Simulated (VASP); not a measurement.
# Lattice of MgMnGe across functionals and dispersion corrections, part 3 of 3

Which functional gives the lattice of MgMnGe as experiment finds it, and is a dearer one worth its cost? The start is a cell from a database of measured crystal structures.

VASP 6.6.1, plane waves and PAW; the level of theory is named at each step.

Still holding for the runs below: The magnetic state follows from one typed start and may not be the lowest. The k-mesh is coarse for a metal.

So far. Step 3 (Relaxation with LDA): It ends at 15.16 Å³/atom, -11.9 % from the start, with -0.01 GPa left. The conventional cell has a = 3.788 and c = 6.342 Å. The largest moment is 1.72 μB. Step 4 (Relaxation with PBE): It ends at 16.33 Å³/atom, -5.1 % from the start, with 0.06 GPa left. The conventional cell has a = 3.879 and c = 6.511 Å. Against its usual tendency, PBE gives a cell smaller than the listed one. The largest moment is 2.12 μB.

### 5. Relaxation with r2SCAN

This step: r2SCAN, spin-polarised from a ferromagnetic start; plane waves and PAW (Mg, Mn_pv, Ge_d) (VASP 6.6.1).

r2SCAN adds the kinetic-energy density, costs more than a GGA and is run with LASPH.

File INCAR:

```
SYSTEM = MgMnGe
PREC = Accurate
ENCUT = 520
EDIFF = 1E-06
NELM = 100
ISMEAR = -1
SIGMA = 0.05
LREAL = .FALSE.
ALGO = Normal
METAGGA = R2SCAN
LASPH = .TRUE.
NBANDS = 43
ISPIN = 2
MAGMOM = 0 0 4 4 0 0
LMAXMIX = 4
LORBIT = 11
LWAVE = .FALSE.
LCHARG = .FALSE.
KPAR = 2
IBRION = 2
NSW = 60
ISIF = 3
EDIFFG = -0.01
```

File POSCAR:

```
MgMnGe
1.0
    3.9700000000      0.0000000000      0.0000000000
    0.0000000000      3.9700000000      0.0000000000
    0.0000000000      0.0000000000      6.5520000000
Mg Mn Ge
2 2 2
Direct
    0.5000000000      0.0000000000      0.1623000000
    0.0000000000      0.5000000000      0.8377000000
    0.0000000000      0.0000000000      0.5000000000
    0.5000000000      0.5000000000      0.5000000000
    0.5000000000      0.0000000000      0.7483000000
    0.0000000000      0.5000000000      0.2517000000
```

File KPOINTS:

```
Automatic mesh
0
Gamma
6 6 4
0 0 0
```

PAW data sets: Mg, Mn_pv and Ge_d (PBE family, release 64).

Run with:

```sh
$ mpirun -np 2 vasp_std
```

What it wrote:

```text
[banner, memory and clock lines left out]
running    2 mpi-ranks, on    1 nodes
[...]
[... a notice as in an earlier step ...]

 LDA part: xc-table for (None), standard interpolation
 POSCAR, INCAR and KPOINTS ok, starting setup
[...]
entering main loop
       N       E                     dE             d eps       ncg     rms          rms(c)
DAV:   1     0.595082707248E+03    0.59508E+03   -0.30426E+04  6655   0.297E+03
DAV:   2     0.199495015507E+02   -0.57513E+03   -0.54436E+03  5168   0.758E+02
DAV:   3    -0.716362303793E+02   -0.91586E+02   -0.89207E+02  5428   0.196E+02
DAV:   4    -0.764274674479E+02   -0.47912E+01   -0.47685E+01  6016   0.477E+01
[...]
DAV:  14    -0.672335431786E+02    0.82338E-05   -0.98688E-05  5327   0.549E-02    0.173E-02
DAV:  15    -0.672335500927E+02   -0.69140E-05   -0.12112E-05  4755   0.197E-02    0.793E-03
DAV:  16    -0.672335505914E+02   -0.49878E-06   -0.26972E-06  4623   0.969E-03
   1 F= -.67233551E+02 E0= -.67224004E+02  d E =-.672336E+02  mag=     6.7573
[... from here on, the cycles between the ionic steps are left out ...]
   2 F= -.67243381E+02 E0= -.67233962E+02  d E =-.983056E-02  mag=     6.8017
   3 F= -.67246974E+02 E0= -.67237473E+02  d E =-.134233E-01  mag=     6.8589
   4 F= -.67247116E+02 E0= -.67237641E+02  d E =-.135659E-01  mag=     6.8502
   5 F= -.67248072E+02 E0= -.67238579E+02  d E =-.955193E-03  mag=     6.8184
   6 F= -.67248076E+02 E0= -.67238585E+02  d E =-.959204E-03  mag=     6.8202
   7 F= -.67248216E+02 E0= -.67238736E+02  d E =-.140384E-03  mag=     6.8188
   8 F= -.67248257E+02 E0= -.67238787E+02  d E =-.181466E-03  mag=     6.8175
   9 F= -.67248298E+02 E0= -.67238825E+02  d E =-.409223E-04  mag=     6.8192
  10 F= -.67248288E+02 E0= -.67238803E+02  d E =-.306018E-04  mag=     6.8230
  11 F= -.67248309E+02 E0= -.67238830E+02  d E =-.521059E-04  mag=     6.8210
[...]
reached required accuracy - stopping structural energy minimisation
```

It took 25 min on 2 MPI ranks of Intel Xeon 6975P-C (Granite Rapids), shared host; peak memory 0.77 GiB; 46 min of CPU time.

From OUTCAR (step 5):

```text
  Total       -0.0129764     -0.0129764     -0.0098983      0.0000000      0.0000000      0.0000000
  in kB       -0.1989017     -0.1989017     -0.1517209      0.0000000      0.0000000      0.0000000
  external PRESSURE =      -0.1831748 kB  Pullay stress =       0.0000000 kB

 POSITION                                       TOTAL-FORCE (eV/Angst)
 -----------------------------------------------------------------------------------
      2.00653     -0.00000      1.07313         0.000000      0.000000     -0.000438
      0.00000      2.00653      5.41729         0.000000     -0.000000      0.000438
      0.00000     -0.00000      3.24521         0.000000      0.000000      0.000000
      2.00653      2.00653      3.24521         0.000000     -0.000000      0.000000
      2.00653      4.01307      4.83552        -0.000000      0.000000     -0.001666
      0.00000      2.00653      1.65490         0.000000     -0.000000      0.001666
 -----------------------------------------------------------------------------------
    total drift:                                0.000000      0.000000      0.000000

  FREE ENERGIE OF THE ION-ELECTRON SYSTEM (eV)
  ---------------------------------------------------
  free  energy   TOTEN  =       -67.2483092714 eV

  energy  without entropy=      -67.2293512349  energy(sigma->0) =      -67.23883025

 magnetization (x)
# of ion       s       p       d       tot
------------------------------------------
    1       -0.008  -0.007  -0.001  -0.016
    2       -0.008  -0.007  -0.001  -0.016
    3        0.031   0.029   3.463   3.522
    4        0.031   0.029   3.463   3.522
    5       -0.007  -0.150   0.011  -0.146
    6       -0.007  -0.150   0.011  -0.146
--------------------------------------------------
tot          0.031  -0.256   6.945   6.721

[... 2 parts as in an earlier step ...]

[... 2 further parts left out ...]
[key lines of the parts left out:]
E-fermi :   5.6745
```

SCAN-type functionals tend to overstate the moments of itinerant magnets.

Step by step:

| step | energy less that of the first step (eV) | largest force (eV/Å) | pressure (GPa) | volume (Å³) |
| --- | --- | --- | --- | --- |
| 1 | 0.0000 | 0.1847 | 0.50 | 103.27 |
| 2 | -0.0098 | 0.1184 | 0.10 | 104.06 |
| 3 | -0.0134 | 0.0535 | -0.40 | 105.13 |
| 4 | -0.0136 | 0.0569 | -0.34 | 104.97 |
| 5 | -0.0145 | 0.0311 | 0.06 | 104.42 |
| 6 | -0.0145 | 0.0325 | 0.04 | 104.45 |
| 7 | -0.0147 | 0.0181 | 0.02 | 104.49 |
| 8 | -0.0147 | 0.0141 | 0.00 | 104.52 |
| 9 | -0.0147 | 0.0080 | -0.04 | 104.52 |
| 10 | -0.0147 | 0.0119 | -0.02 | 104.53 |
| 11 | -0.0148 | 0.0017 | -0.02 | 104.53 |

| conventional cell, symmetrised | before | after | change |
| --- | --- | --- | --- |
| a (Å) | 3.970 | 4.013 | +1.1 % |
| b (Å) | 3.970 | 4.013 | +1.1 % |
| c (Å) | 6.552 | 6.490 | -0.9 % |
| volume (Å³/atom) | 17.21 | 17.42 | +1.2 % |

The atoms that moved most (Å, as changes of fractional coordinates times the final cell):

| atom | dx | dy | dz | length |
| --- | --- | --- | --- | --- |
| Ge6 | 0.000 | 0.000 | 0.021 | 0.021 |
| Ge5 | 0.000 | 0.000 | -0.021 | 0.021 |
| Mg2 | 0.000 | 0.000 | -0.020 | 0.020 |
| Mg1 | 0.000 | 0.000 | 0.020 | 0.020 |

Final coordinates:

```xyz
6
Lattice="4.0131 0.0000 0.0000 0.0000 4.0131 0.0000 0.0000 0.0000 6.4904" Properties=species:S:1:pos:R:3 pbc="T T T"
Mg    2.0065    0.0000    1.0731
Mg    0.0000    2.0065    5.4173
Mn    0.0000    0.0000    3.2452
Mn    2.0065    2.0065    3.2452
Ge    2.0065    0.0000    4.8355
Ge    0.0000    2.0065    1.6549
```

It ends at 17.42 Å³/atom, +1.2 % from the start, with -0.02 GPa left. The conventional cell has a = 4.013 and c = 6.490 Å. The largest moment is 3.52 μB.

### 6. Relaxation with PBEsol + D3(BJ)

This step: PBEsol with D3(BJ), spin-polarised from a ferromagnetic start; plane waves and PAW (Mg, Mn_pv, Ge_d) (VASP 6.6.1).

A dispersion term adds the long-range attraction that semilocal functionals lack. D3 with Becke-Johnson damping keeps a finite attraction at short range.

Changes to INCAR since step 5:

```diff
@@ -9,4 +9,4 @@
 ALGO = Normal
-METAGGA = R2SCAN
-LASPH = .TRUE.
+GGA = PS
+IVDW = 12
 NBANDS = 43
@@ -14,2 +14,3 @@
 MAGMOM = 0 0 4 4 0 0
+LASPH = .TRUE.
 LMAXMIX = 4
```

POSCAR is that of step 5.

KPOINTS is that of step 5.

Run with:

```sh
$ mpirun -np 2 vasp_std
```

What it wrote:

```text
[banner, memory and clock lines left out]
running    2 mpi-ranks, on    1 nodes
[...]
[... a notice as in an earlier step ...]

 LDA part: xc-table for (Slater+PW92), standard interpolation
 POSCAR, INCAR and KPOINTS ok, starting setup
[...]
entering main loop
       N       E                     dE             d eps       ncg     rms          rms(c)
[... 15 cycles as in an earlier step ...]
   1 F= -.35475410E+02 E0= -.35455937E+02  d E =-.354754E+02  mag=     4.8801
[... from here on, the cycles between the ionic steps are left out ...]
   2 F= -.36015473E+02 E0= -.36004523E+02  d E =-.540063E+00  mag=     3.4774
   3 F= -.36037460E+02 E0= -.36026935E+02  d E =-.562050E+00  mag=     3.5632
   4 F= -.36037495E+02 E0= -.36026981E+02  d E =-.562085E+00  mag=     3.5747
   5 F= -.36048844E+02 E0= -.36038641E+02  d E =-.113495E-01  mag=     3.5652
   6 F= -.36050148E+02 E0= -.36040058E+02  d E =-.126526E-01  mag=     3.5613
   7 F= -.36050152E+02 E0= -.36040070E+02  d E =-.126574E-01  mag=     3.5611
   8 F= -.36050490E+02 E0= -.36040336E+02  d E =-.337405E-03  mag=     3.5613
   9 F= -.36050528E+02 E0= -.36040337E+02  d E =-.375376E-03  mag=     3.5613
  10 F= -.36050553E+02 E0= -.36040345E+02  d E =-.253418E-04  mag=     3.5564
 trial-energy change:   -0.000025  1 .order   -0.000010   -0.000074    0.000054
 step:   0.8438(harm=  0.6715)  dis= 0.00060  next Energy=   -36.050560 (dE=-0.326E-04)
 reached required accuracy - stopping structural energy minimisation
```

Elapsed: 6.5 min, on 2 MPI ranks; peak memory 0.76 GiB.

Parts of OUTCAR (step 6):

```text
 Edisp (eV)   -2.06638

 Edisp (eV)   -2.06826

  Total       0.04680     0.04680     0.05270     0.00000     0.00000     0.00000
  in kB       0.82427     0.82427     0.92816     0.00000     0.00000     0.00000
  external pressure =        0.86 kB  Pullay stress =        0.00 kB

 POSITION                                       TOTAL-FORCE (eV/Angst)
 -----------------------------------------------------------------------------------
      1.89040     -0.00000      1.06551        -0.000000     -0.000000      0.003031
     -0.00000      1.89040      5.29808         0.000000      0.000000     -0.003031
     -0.00000     -0.00000      3.18179        -0.000000     -0.000000     -0.000000
      1.89040      1.89040      3.18179        -0.000000      0.000000     -0.000000
      1.89040     -0.00000      4.70291        -0.000000     -0.000000      0.008263
      3.78080      1.89040      1.66068         0.000000      0.000000     -0.008263
 -----------------------------------------------------------------------------------
    total drift:                                0.000000      0.000000     -0.000000

  FREE ENERGIE OF THE ION-ELECTRON SYSTEM (eV)
  ---------------------------------------------------
  free  energy   TOTEN  =       -36.0505530340 eV

  energy  without entropy=      -36.0301374668  energy(sigma->0) =      -36.04034525

 magnetization (x)
# of ion       s       p       d       tot
------------------------------------------
    1       -0.006  -0.009  -0.001  -0.017
    2       -0.006  -0.009  -0.001  -0.017
    3        0.010   0.014   1.900   1.923
    4        0.010   0.014   1.900   1.923
    5       -0.008  -0.100   0.010  -0.098
    6       -0.008  -0.100   0.010  -0.098
--------------------------------------------------
tot         -0.009  -0.190   3.817   3.617

[... 2 parts as in an earlier step ...]

[... 2 further parts left out ...]
[key lines of the parts left out:]
E-fermi :   6.6467
```

Dispersion corrections of this kind ignore metallic screening and tend to overbind metals.

It ends at 15.16 Å³/atom, -11.9 % from the start, with 0.09 GPa left. The conventional cell has a = 3.781 and c = 6.364 Å. The largest moment is 1.92 μB. Against plain PBEsol, the dispersion term moves a by -1.2 % and c by -1.2 %.

### 7. The cells as a table

This step: relaxed cells at several levels; plane waves and PAW (VASP 6.6.1).

This step runs nothing: it gathers the runs above.

Lengths are those of the conventional cell; cost is the wall time of each run, as given at its step, times its ranks, without the set-up around it. Results by level, by row:

| level | volume (Å³/atom) | change from the start (%) | a (Å) | c (Å) | largest site moment (μB) | cost (core minutes) |
| --- | --- | --- | --- | --- | --- | --- |
| PBEsol | 15.71 | -8.7 | 3.825 | 6.443 | 1.97 | 14.3 |
| LDA | 15.16 | -11.9 | 3.788 | 6.342 | 1.724 | 14.8 |
| PBE | 16.33 | -5.1 | 3.879 | 6.511 | 2.124 | 17.1 |
| r2SCAN | 17.42 | 1.2 | 4.013 | 6.49 | 3.522 | 49.3 |
| PBEsol + D3(BJ) | 15.16 | -11.9 | 3.781 | 6.364 | 1.923 | 13 |

### 8. Results

| Item | Value |
| --- | --- |
| volume, PBEsol | 15.71 Å³/atom |
| volume, LDA | 15.16 Å³/atom |
| volume, PBE | 16.33 Å³/atom |
| volume, r2SCAN | 17.42 Å³/atom |
| volume, PBEsol + D3(BJ) | 15.16 Å³/atom |

What this shows: For MgMnGe the levels give volumes between 15.16 Å³/atom (PBEsol + D3(BJ)) and 17.42 Å³/atom (r2SCAN), a spread of 14.9 %, while the cost of the finished runs spans a factor of 3.8. Against the volume of the start, a cell from experiment, r2SCAN comes nearest (+1.2 %) and PBEsol + D3(BJ) lies farthest (-11.9 %); thermal expansion is in that cell alone. Within 2 % of it: r2SCAN. The costs hold the number of ionic steps as well as the price of the functional. SCAN-type functionals tend to overstate the moments of itinerant magnets. r2SCAN ended with a moment of the cell far from the others (6.8 against about 3.6 μB), so in another magnetic state, which bears on the volume. Against the listed lengths the levels give a from -4.8 % to +1.1 % and c from -3.2 % to -0.6 %. Adding D3(BJ) to PBEsol changes the volume by -3.5 % (a by -1.2 % and c by -1.2 %). Pairwise corrections of the D and TS kind ignore the screening in a metal, so they may overbind here. Within 0.02 Å all end in space group P4/nmm; the runs can't lower the symmetry of the start. The k-sampling is coarse for a metal, so the Fermi level, moments, pressures and the shape of the cell carry errors. Only the typed magnetic starts were tried, so the magnetic ground state may differ and with it the other results. The largest site moment differs between levels, from 1.72 μB (LDA) to 3.52 μB (r2SCAN); larger moments and larger volumes go together in magnets, so the two can't be judged apart. Each is a single relaxation on the plane waves of the start cell, so larger changes of volume carry a basis-set error that was not tested here. Zero-point and thermal expansion are not included.

[Lines on the potential files, build, host, timing and source positions are cut from VASP's logs without a mark.]

[Logs are printed without paths, hosts, clocks, repeated set-up lines and the standing remarks that a program may print on its own settings, such as how far it seeks lower states.]

[Hosts, paths, dates, database ids (printed as entryN), source tags and the programs' standing remarks are cut or masked in the printed files.]

[A measured line is paired with the nearest computed mode of its activity, which favours agreement.]

[In band tables of VASP the shares of atoms and orbitals are scaled to a sum of 1 inside the atoms' spheres.]
